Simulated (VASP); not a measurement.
# NiAgO2: the relaxed cell at several levels, part 2 of 4

Aim: relax NiAgO2 with several functionals and dispersion schemes, and compare the cells. The start is a computed cell from the Materials Project.

VASP 6.6.1, plane waves and PAW; the level of theory is named at each step.

Still holding for the runs below: Oxides and halides of Ni are often magnetic insulators, and a metal at this level, without U or exact exchange, may be an artefact.

So far: Set-up; Relaxation with LDA.

## Step 2: Relaxation with LDA (continued)

Level of this step: LDA, spin-polarised from a ferromagnetic start; plane waves and PAW (Ni, Ag, O) (VASP).

The spin moment in the PAW sphere vanishes on all atoms.

It ends with a largest force of 0.007 eV/Å and a pressure of -0.02 GPa. The conventional cell has a = 2.858 and c = 12.091 Å. The moments are lost on the way, which shrinks a magnet's cell; a magnetic solution may have been missed.

## Step 3: Relaxation with PBEsol

This step: PBEsol, spin-polarised from a ferromagnetic start; plane waves and PAW (Ni, Ag, O) (VASP 6.6.1).

PBEsol restores the gradient expansion of exchange and is tuned for the cells of solids.

File INCAR:

```
SYSTEM = NiAgO2
PREC = Accurate
ENCUT = 560
EDIFF = 1E-06
NELM = 100
ISMEAR = -1
SIGMA = 0.05
LREAL = .FALSE.
ALGO = Normal
GGA = PS
NBANDS = 47
ISPIN = 2
MAGMOM = 1 1 0 0 0 0 0 0
LASPH = .TRUE.
LMAXMIX = 4
LORBIT = 11
LWAVE = .FALSE.
LCHARG = .FALSE.
KPAR = 8
IBRION = 2
NSW = 60
ISIF = 3
EDIFFG = -0.01
```

File POSCAR:

```
NiAgO2
1.0
    2.9991629743      0.0000000000      0.0000000000
   -1.4995814871      2.5973513258      0.0000000000
    0.0000000000      0.0000000000     12.3151270000
Ni Ag O
2 2 4
Direct
    0.0000000000      0.0000000000      0.5000000000
    0.0000000000      0.0000000000      0.0000000000
    0.6666666700      0.3333333300      0.7500000000
    0.3333333300      0.6666666700      0.2500000000
    0.3333333300      0.6666666700      0.4180620000
    0.6666666700      0.3333333300      0.9180620000
    0.6666666700      0.3333333300      0.5819380000
    0.3333333300      0.6666666700      0.0819380000
```

File KPOINTS:

```
Automatic mesh
0
Gamma
10 10 3
0 0 0
```

The projector-augmented-wave data sets are Ni, Ag and O (PBE family, release 64).

On the command line:

```sh
> mpirun -np 8 vasp_std
```

The log of the run:

```text
[banner, memory and clock lines left out]
running    8 mpi-ranks, on    1 nodes
 distrk:  each k-point on    1 cores,    8 groups
 distr:  one band on    1 cores,    1 groups

 POSCAR found type information on POSCAR NiAgO
 POSCAR found :  3 types and       8 ions
 [... a notice as in an earlier step ...]

 [... a notice as in an earlier step ...]

 LDA part: xc-table for (Slater+PW92), standard interpolation
 POSCAR, INCAR and KPOINTS ok, starting setup
 FFT: planning ... GRIDC
 FFT: planning ... GRID_SOFT
 FFT: planning ... GRID
 WAVECAR not read
 entering main loop
       N       E                     dE             d eps       ncg     rms          rms(c)
DAV:   1     0.677012154301E+03    0.67701E+03   -0.32455E+04  5272   0.169E+03
DAV:   2     0.266028293161E+02   -0.65041E+03   -0.59124E+03  5593   0.421E+02
DAV:   3    -0.532287901966E+02   -0.79832E+02   -0.75959E+02  5741   0.156E+02
DAV:   4    -0.559275940454E+02   -0.26988E+01   -0.26720E+01  6293   0.299E+01
DAV:   5    -0.559794286235E+02   -0.51835E-01   -0.51811E-01  6346   0.433E+00    0.330E+01
DAV:   6    -0.656035477577E+02   -0.96241E+01   -0.10863E+02  7040   0.127E+02    0.560E+01
DAV:   7    -0.461896127610E+02    0.19414E+02   -0.24470E+01  7198   0.848E+01    0.184E+01
DAV:   8    -0.445778228003E+02    0.16118E+01   -0.84043E+00  7698   0.522E+01    0.942E+00
DAV:   9    -0.443386454098E+02    0.23918E+00   -0.25353E+00  7297   0.166E+01    0.258E+00
DAV:  10    -0.443533954146E+02   -0.14750E-01   -0.25268E-01  5921   0.287E+00    0.126E+00
DAV:  11    -0.443572754277E+02   -0.38800E-02   -0.13680E-02  6227   0.112E+00    0.807E-01
DAV:  12    -0.443591124812E+02   -0.18371E-02   -0.42999E-03  6580   0.603E-01    0.508E-01
DAV:  13    -0.443591821696E+02   -0.69688E-04   -0.20638E-03  6757   0.351E-01    0.166E-01
DAV:  14    -0.443591984008E+02   -0.16231E-04   -0.45370E-04  8025   0.238E-01    0.629E-02
DAV:  15    -0.443591913323E+02    0.70685E-05   -0.51739E-05  7442   0.611E-02    0.322E-02
DAV:  16    -0.443591922292E+02   -0.89693E-06   -0.13212E-05  7904   0.448E-02    0.241E-02
DAV:  17    -0.443591902720E+02    0.19572E-05   -0.31427E-06  5130   0.239E-02    0.886E-03
DAV:  18    -0.443591897701E+02    0.50191E-06   -0.15826E-06  4092   0.122E-02
   1 F= -.44359190E+02 E0= -.44340046E+02  d E =-.443592E+02  mag=     1.8419
 curvature:   0.00 expect dE= 0.000E+00 dE for cont linesearch  0.000E+00
 trial: gam= 0.00000 g(F)=  0.148E+00 g(S)=  0.896E+00 ort = 0.000E+00 (trialstep = 0.100E+01)
 search vector abs. value=  0.104E+01
 bond charge predicted
       N       E                     dE             d eps       ncg     rms          rms(c)
DAV:   1    -0.566464367980E+02   -0.12287E+02   -0.22075E+02  5952   0.114E+02    0.279E+01
DAV:   2    -0.511705112113E+02    0.54759E+01   -0.67401E+01  7072   0.101E+02    0.311E+01
DAV:   3    -0.456567205995E+02    0.55138E+01   -0.24108E+01  6406   0.126E+02    0.126E+01
DAV:   4    -0.446131002646E+02    0.10436E+01   -0.53095E+00  7475   0.230E+01    0.399E+00
DAV:   5    -0.445512183127E+02    0.61882E-01   -0.36016E-01  7735   0.548E+00    0.159E+00
DAV:   6    -0.445504991522E+02    0.71916E-03   -0.40684E-02  6125   0.178E+00    0.995E-01
DAV:   7    -0.445465992919E+02    0.38999E-02   -0.91925E-03  7255   0.165E+00    0.365E-01
DAV:   8    -0.445482658675E+02   -0.16666E-02   -0.40818E-03  8157   0.680E-01    0.186E-01
DAV:   9    -0.445489664648E+02   -0.70060E-03   -0.52306E-04  6953   0.292E-01    0.136E-01
DAV:  10    -0.445495957612E+02   -0.62930E-03   -0.32057E-04  7268   0.245E-01    0.941E-02
DAV:  11    -0.445496885873E+02   -0.92826E-04   -0.11005E-04  7362   0.104E-01    0.619E-02
DAV:  12    -0.445496965961E+02   -0.80088E-05   -0.25657E-05  6842   0.460E-02    0.400E-02
DAV:  13    -0.445496958045E+02    0.79162E-06   -0.45626E-06  5976   0.274E-02
   2 F= -.44549696E+02 E0= -.44529109E+02  d E =-.190506E+00  mag=     1.3704
[...]
3 F= -.44702227E+02 E0= -.44682108E+02  d E =-.343037E+00  mag=     1.5988
[...]
4 F= -.44719597E+02 E0= -.44698601E+02  d E =-.173706E-01  mag=     1.4517
[...]
5 F= -.44719603E+02 E0= -.44698623E+02  d E =-.173759E-01  mag=     1.4537
[...]
6 F= -.44720075E+02 E0= -.44698975E+02  d E =-.472539E-03  mag=     1.4544
[...]
7 F= -.44720128E+02 E0= -.44698969E+02  d E =-.525202E-03  mag=     1.4551
 curvature:  -0.69 expect dE=-0.289E-03 dE for cont linesearch -0.185E-09
 trial: gam= 0.54138 g(F)=  0.200E-06 g(S)=  0.419E-03 ort =-0.459E-06 (trialstep = 0.101E+01)
 search vector abs. value=  0.649E-03
 bond charge predicted
       N       E                     dE             d eps       ncg     rms          rms(c)
DAV:   1    -0.447252659672E+02   -0.51378E-02   -0.11807E-01  5306   0.244E+00    0.523E-01
DAV:   2    -0.447215349430E+02    0.37310E-02   -0.18093E-02  6846   0.173E+00    0.361E-01
DAV:   3    -0.447212498558E+02    0.28509E-03   -0.70114E-03  6985   0.190E+00    0.351E-01
DAV:   4    -0.447202708051E+02    0.97905E-03   -0.17844E-03  6843   0.870E-01    0.982E-02
DAV:   5    -0.447202360854E+02    0.34720E-04   -0.17315E-04  7545   0.985E-02    0.393E-02
DAV:   6    -0.447202340668E+02    0.20186E-05   -0.21822E-05  6097   0.450E-02    0.189E-02
DAV:   7    -0.447202330345E+02    0.10323E-05   -0.12104E-05  6597   0.252E-02    0.830E-03
DAV:   8    -0.447202328351E+02    0.19941E-06   -0.40863E-07  3080   0.621E-03
   8 F= -.44720233E+02 E0= -.44698969E+02  d E =-.105092E-03  mag=     1.4468
 trial-energy change:   -0.000105  1 .order   -0.000113   -0.000423    0.000198
 step:   0.6712(harm=  0.6879)  dis= 0.00086  next Energy=   -44.720266 (dE=-0.139E-03)
 reached required accuracy - stopping structural energy minimisation
```

Run time: 2.2 min. Hardware: 8 MPI ranks of Intel Xeon 6975P-C (Granite Rapids), shared host; peak memory 3.4 GiB; 17 min of CPU time.

OUTCAR, selected parts (step 3):

```text
 Found     28 irreducible k-points:

   NELECT =      66.0000    total number of electrons

 E-fermi :   6.8015

 spin component 1
 k-point     1 :       0.0000    0.0000    0.0000
  band No.  band energies     occupation
    ...
     28       4.1956      1.00000
     29       4.6921      1.00000
     30       4.7313      1.00000
     31       4.7313      1.00000
     32       5.2549      1.00000
     33       7.3895      0.00001
     34       7.3895      0.00001
     35       7.5675      0.00000
     36       7.5675      0.00000
     37       7.8570      0.00000
    ...

 k-point     2 :       0.1000   -0.0000    0.0000
  band No.  band energies     occupation
    ...
     28       4.6589      1.00000
     29       4.6914      1.00000
     30       4.7365      1.00000
     31       4.9521      1.00000
     32       5.3677      1.00000
     33       7.0427      0.00797
     34       7.2850      0.00006
     35       7.3186      0.00003
     36       7.4999      0.00000
     37       8.0437      0.00000
    ...

 k-point     3 :       0.2000   -0.0000    0.0000
  band No.  band energies     occupation
    ...
     30       4.9533      1.00000
     31       5.1584      1.00000
     32       5.3962      1.00000
     33       6.2674      0.99998
     34       6.7615      0.68980
     35       7.1917      0.00041
     36       7.3820      0.00001
     37       8.3691      0.00000
     38       9.2032      0.00000
     39      12.8521      0.00000
    ...

 k-point     4 :       0.3000   -0.0000    0.0000
  band No.  band energies     occupation
    ...
     30       4.9812      1.00000
     31       5.0782      1.00000
     32       5.2348      1.00000
     33       5.6363      1.00000
     34       6.5328      0.99539
     35       7.1595      0.00078
     36       7.3602      0.00001
     37       8.5653      0.00000
     38       9.2971      0.00000
     39      14.2956      0.00000
    ...

  Total        0.0642946      0.0642946      0.0571577      0.0000000     -0.0000000      0.0000000
  in kB        1.1626472      1.1626472      1.0335900      0.0000000     -0.0000000      0.0000000
  external PRESSURE =       1.1196281 kB  Pullay stress =       0.0000000 kB

  energy-cutoff  :      560.00
  volume of cell :       88.60
      direct lattice vectors                 reciprocal lattice vectors
     2.900256131 -0.000000000 -0.000000000     0.344797133  0.199068718  0.000000000
    -1.450128065  2.511695487  0.000000000     0.000000000  0.398137436  0.000000000
    -0.000000000 -0.000000000 12.162796894     0.000000000  0.000000000  0.082217931

 POSITION                                       TOTAL-FORCE (eV/Angst)
 -----------------------------------------------------------------------------------
     -0.00000     -0.00000      6.08140         0.000000      0.000000      0.000000
     -0.00000      0.00000      0.00000         0.000000      0.000000      0.000000
      1.45013      0.83723      9.12210        -0.000000     -0.000000      0.000000
     -0.00000      1.67446      3.04070        -0.000000      0.000000     -0.000000
     -0.00000      1.67446      5.11780         0.000000     -0.000000      0.007000
      1.45013      0.83723     11.19920        -0.000000     -0.000000      0.007000
      1.45013      0.83723      7.04500         0.000000      0.000000     -0.007000
     -0.00000      1.67446      0.96360        -0.000000      0.000000     -0.007000
 -----------------------------------------------------------------------------------
    total drift:                                0.000000      0.000000      0.000000

  FREE ENERGIE OF THE ION-ELECTRON SYSTEM (eV)
  ---------------------------------------------------
  free  energy   TOTEN  =       -44.7202328351 eV

  energy  without entropy=      -44.6777058055  energy(sigma->0) =      -44.69896932

 total charge
# of ion       s       p       d       tot
------------------------------------------
    1        0.443   0.652   8.253   9.349
    2        0.443   0.652   8.253   9.349
    3        0.415   0.303   9.145   9.863
    4        0.415   0.303   9.145   9.863
    5        1.568   3.366   0.000   4.934
    6        1.568   3.366   0.000   4.934
    7        1.568   3.366   0.000   4.934
    8        1.568   3.366   0.000   4.934
--------------------------------------------------
tot          7.991  15.374  34.796  58.160

 magnetization (x)
# of ion       s       p       d       tot
------------------------------------------
    1       -0.001   0.001   0.540   0.540
    2       -0.001   0.001   0.540   0.540
    3        0.004   0.009  -0.001   0.012
    4        0.004   0.009  -0.001   0.012
    5        0.011   0.053   0.000   0.064
    6        0.011   0.053   0.000   0.064
    7        0.011   0.053   0.000   0.064
    8        0.011   0.053   0.000   0.064
--------------------------------------------------
tot          0.049   0.232   1.078   1.359

[... 9 parts as in an earlier step ...]

[... 9 further parts left out ...]
```

The magnetic state follows from one typed start and may not be the lowest. The PAW data sets were made with PBE, which is usual practice but a small mismatch for other functionals.

Relaxation path:

| step | energy less that of the first step (eV) | largest force (eV/Å) | pressure (GPa) | volume (Å³) |
| --- | --- | --- | --- | --- |
| 1 | 0.0000 | 0.8753 | -11.73 | 95.93 |
| 2 | -0.1905 | 0.3104 | 11.54 | 84.25 |
| 3 | -0.3430 | 0.2498 | 0.63 | 88.58 |
| 4 | -0.3604 | 0.0556 | 0.01 | 88.77 |
| 5 | -0.3604 | 0.0510 | 0.04 | 88.77 |
| 6 | -0.3609 | 0.0170 | -0.16 | 88.81 |
| 7 | -0.3609 | 0.0010 | -0.27 | 88.82 |
| 8 | -0.3610 | 0.0070 | 0.11 | 88.60 |

| conventional cell, symmetrised | before | after | change |
| --- | --- | --- | --- |
| a (Å) | 2.999 | 2.900 | -3.3 % |
| b (Å) | 2.999 | 2.900 | -3.3 % |
| c (Å) | 12.315 | 12.163 | -1.2 % |
| volume (Å³/atom) | 11.99 | 11.08 | -7.6 % |

The atoms that moved most (Å, as changes of fractional coordinates times the final cell):

| atom | dx | dy | dz | length |
| --- | --- | --- | --- | --- |
| O6 | 0.000 | 0.000 | 0.033 | 0.033 |
| O7 | 0.000 | 0.000 | -0.033 | 0.033 |
| O5 | 0.000 | 0.000 | 0.033 | 0.033 |
| O8 | 0.000 | 0.000 | -0.033 | 0.033 |

Final coordinates:

```xyz
8
Lattice="2.9003 0.0000 0.0000 -1.4501 2.5117 0.0000 0.0000 0.0000 12.1628" Properties=species:S:1:pos:R:3 pbc="T T T"
Ni    0.0000    0.0000    6.0814
Ni    0.0000    0.0000    0.0000
Ag    1.4501    0.8372    9.1221
Ag    0.0000    1.6745    3.0407
O     0.0000    1.6745    5.1178
O     1.4501    0.8372   11.1992
O     1.4501    0.8372    7.0450
O     0.0000    1.6745    0.9636
```

Numbers from this step:

* free energy (TOTEN): -44.72 eV
* energy at zero smearing: -44.70 eV
* Fermi energy: 6.801 eV
* pressure: 0.1120 GPa
* moment of the cell, from the last line of the log: 1.447 μB
* SCF cycles over all ionic steps: 83

Spin moment in the PAW sphere by atom:

| atom | spin moment in the PAW sphere (μB) |
| --- | --- |
| Ni1 | 0.540 |
| Ni2 | 0.540 |
| Ag3 | 0.012 |
| Ag4 | 0.012 |
| O5 | 0.064 |
| O6 | 0.064 |
| O7 | 0.064 |
| O8 | 0.064 |

It ends at 11.08 Å³/atom, -7.6 % from the start, with 0.11 GPa left. The conventional cell has a = 2.900 and c = 12.163 Å. The largest moment is 0.54 μB.

## Step 4: Relaxation with r2SCAN

This step: r2SCAN, spin-polarised from a ferromagnetic start; plane waves and PAW (Ni, Ag, O) (VASP 6.6.1).

r2SCAN adds the kinetic-energy density, costs more than a GGA and is run with LASPH.

Changes to INCAR since step 3:

```diff
@@ -9,3 +9,4 @@
 ALGO = Normal
-GGA = PS
+METAGGA = R2SCAN
+LASPH = .TRUE.
 NBANDS = 47
@@ -13,3 +14,2 @@
 MAGMOM = 1 1 0 0 0 0 0 0
-LASPH = .TRUE.
 LMAXMIX = 4
```

POSCAR is that of step 3.

KPOINTS is that of step 3.

On the command line:

```sh
> mpirun -np 8 vasp_std
```

The log of the run:

```text
[banner, memory and clock lines left out]
running    8 mpi-ranks, on    1 nodes
[...]
[... a notice as in an earlier step ...]

 [... a notice as in an earlier step ...]

 LDA part: xc-table for (None), standard interpolation
 POSCAR, INCAR and KPOINTS ok, starting setup
[...]
entering main loop
       N       E                     dE             d eps       ncg     rms          rms(c)
DAV:   1     0.628336591799E+03    0.62834E+03   -0.33198E+04  5272   0.173E+03
DAV:   2    -0.413618726397E+02   -0.66970E+03   -0.60911E+03  5600   0.432E+02
DAV:   3    -0.123304122254E+03   -0.81942E+02   -0.78154E+02  5755   0.160E+02
DAV:   4    -0.126035008028E+03   -0.27309E+01   -0.27033E+01  6300   0.305E+01
[...]
DAV:  17    -0.968056444529E+02    0.31593E-05   -0.12124E-05  6179   0.296E-02    0.172E-02
DAV:  18    -0.968056414993E+02    0.29536E-05   -0.23808E-06  4891   0.297E-02    0.375E-03
DAV:  19    -0.968056420448E+02   -0.54549E-06   -0.31482E-06  4357   0.973E-03
   1 F= -.96805642E+02 E0= -.96790619E+02  d E =-.968056E+02  mag=     2.0002
[... from here on, the cycles between the ionic steps are left out ...]
   2 F= -.96916313E+02 E0= -.96902024E+02  d E =-.110671E+00  mag=     2.0000
   3 F= -.96993669E+02 E0= -.96979117E+02  d E =-.188027E+00  mag=     2.0000
   4 F= -.97002854E+02 E0= -.96988288E+02  d E =-.918542E-02  mag=     2.0000
   5 F= -.97003018E+02 E0= -.96988456E+02  d E =-.934937E-02  mag=     2.0000
   6 F= -.97003015E+02 E0= -.96988452E+02  d E =-.934627E-02  mag=     2.0000
   7 F= -.97003288E+02 E0= -.96988684E+02  d E =-.272751E-03  mag=     2.0000
   8 F= -.97003300E+02 E0= -.96988674E+02  d E =-.284683E-03  mag=     2.0000
   9 F= -.97003304E+02 E0= -.96988671E+02  d E =-.288791E-03  mag=     2.0000
[...]
reached required accuracy - stopping structural energy minimisation
```

Run time: 5.9 min. Hardware: 8 MPI ranks; peak memory 3.6 GiB.

OUTCAR, selected parts (step 4):

```text
  Total       -0.0420410     -0.0420410     -0.0736357     -0.0000000     -0.0000000      0.0000000
  in kB       -0.7442243     -0.7442243     -1.3035233     -0.0000000     -0.0000000      0.0000000
  external PRESSURE =      -0.9306573 kB  Pullay stress =       0.0000000 kB

 POSITION                                       TOTAL-FORCE (eV/Angst)
 -----------------------------------------------------------------------------------
     -0.00000     -0.00000      6.10864        -0.000000      0.000000      0.000000
     -0.00000      0.00000      0.00000        -0.000000      0.000000      0.000000
      1.46237      0.84430      9.16296         0.000000      0.000000     -0.000000
     -0.00000      1.68860      3.05432        -0.000000     -0.000000      0.000000
     -0.00000      1.68860      5.13108         0.000000      0.000000     -0.000281
      1.46237      0.84430     11.23971        -0.000000     -0.000000     -0.000281
      1.46237      0.84430      7.08620         0.000000     -0.000000      0.000281
     -0.00000      1.68860      0.97756         0.000000      0.000000      0.000281
 -----------------------------------------------------------------------------------
    total drift:                                0.000000     -0.000000      0.000000

  FREE ENERGIE OF THE ION-ELECTRON SYSTEM (eV)
  ---------------------------------------------------
  free  energy   TOTEN  =       -97.0033040354 eV

  energy  without entropy=      -96.9740375061  energy(sigma->0) =      -96.98867077

 magnetization (x)
# of ion       s       p       d       tot
------------------------------------------
    1        0.005   0.007   0.978   0.990
    2        0.005   0.007   0.978   0.990
    3        0.004   0.012  -0.037  -0.022
    4        0.004   0.012  -0.037  -0.022
    5        0.014  -0.015   0.000  -0.001
    6        0.014  -0.015   0.000  -0.001
    7        0.014  -0.015   0.000  -0.001
    8        0.014  -0.015   0.000  -0.001
--------------------------------------------------
tot          0.070  -0.021   1.882   1.932

[... 2 parts as in an earlier step ...]

[... 2 further parts left out ...]
[key lines of the parts left out:]
E-fermi :   6.1450
```

The steps of the relaxation:

| step | energy less that of the first step (eV) | largest force (eV/Å) | pressure (GPa) | volume (Å³) |
| --- | --- | --- | --- | --- |
| 1 | 0.0000 | 0.6491 | -8.67 | 95.93 |
| 2 | -0.1107 | 0.2509 | 7.69 | 87.21 |
| 3 | -0.1880 | 0.1557 | 0.48 | 90.42 |
| 4 | -0.1972 | 0.0656 | -0.08 | 90.57 |
| 5 | -0.1974 | 0.0384 | 0.00 | 90.55 |
| 6 | -0.1974 | 0.0405 | -0.04 | 90.55 |
| 7 | -0.1976 | 0.0186 | -0.06 | 90.53 |
| 8 | -0.1977 | 0.0054 | -0.13 | 90.51 |
| 9 | -0.1977 | 0.0003 | -0.09 | 90.51 |

| conventional cell, symmetrised | before | after | change |
| --- | --- | --- | --- |
| a (Å) | 2.999 | 2.925 | -2.5 % |
| b (Å) | 2.999 | 2.925 | -2.5 % |
| c (Å) | 12.315 | 12.217 | -0.8 % |
| volume (Å³/atom) | 11.99 | 11.31 | -5.7 % |

The atoms that moved most (Å, as changes of fractional coordinates times the final cell):

| atom | dx | dy | dz | length |
| --- | --- | --- | --- | --- |
| O8 | 0.000 | 0.000 | -0.023 | 0.023 |
| O7 | 0.000 | 0.000 | -0.023 | 0.023 |
| O6 | 0.000 | 0.000 | 0.023 | 0.023 |
| O5 | 0.000 | 0.000 | 0.023 | 0.023 |

The relaxed structure:

```cif
data_structure
_symmetry_space_group_name_H-M 'P 1'
_symmetry_Int_Tables_number 1
_cell_length_a 2.9247
_cell_length_b 2.9247
_cell_length_c 12.2173
_cell_angle_alpha 90.000
_cell_angle_beta 90.000
_cell_angle_gamma 120.000
_cell_volume 90.51
loop_
_atom_site_label
_atom_site_type_symbol
_atom_site_fract_x
_atom_site_fract_y
_atom_site_fract_z
_atom_site_occupancy
Ni1 Ni 0.00000 0.00000 0.50000 1
Ni2 Ni 0.00000 0.00000 0.00000 1
Ag3 Ag 0.66667 0.33333 0.75000 1
Ag4 Ag 0.33333 0.66667 0.25000 1
O5 O 0.33333 0.66667 0.41999 1
O6 O 0.66667 0.33333 0.91999 1
O7 O 0.66667 0.33333 0.58001 1
O8 O 0.33333 0.66667 0.08001 1
```

Spin moment in the PAW sphere by atom:

| atom | spin moment in the PAW sphere (μB) |
| --- | --- |
| Ni1 | 0.990 |
| Ni2 | 0.990 |
| Ag3 | -0.022 |
| Ag4 | -0.022 |
| O5 | -0.001 |
| O6 | -0.001 |
| O7 | -0.001 |
| O8 | -0.001 |

It ends at 11.31 Å³/atom, -5.7 % from the start, with -0.09 GPa left. The conventional cell has a = 2.925 and c = 12.217 Å. The largest moment is 0.99 μB.

(Continued in part 3 of 4.)

[Lines on the potential files, build, host, timing and source positions are cut from VASP's logs without a mark.]

[Logs are printed without paths, hosts, clocks, repeated set-up lines and the standing remarks that a program may print on its own settings, such as how far it seeks lower states.]

[Hosts, paths, dates, database ids (printed as entryN), source tags and the programs' standing remarks are cut or masked in the printed files.]

[A measured line is paired with the nearest computed mode of its activity, which favours agreement.]

[In band tables of VASP the shares of atoms and orbitals are scaled to a sum of 1 inside the atoms' spheres.]
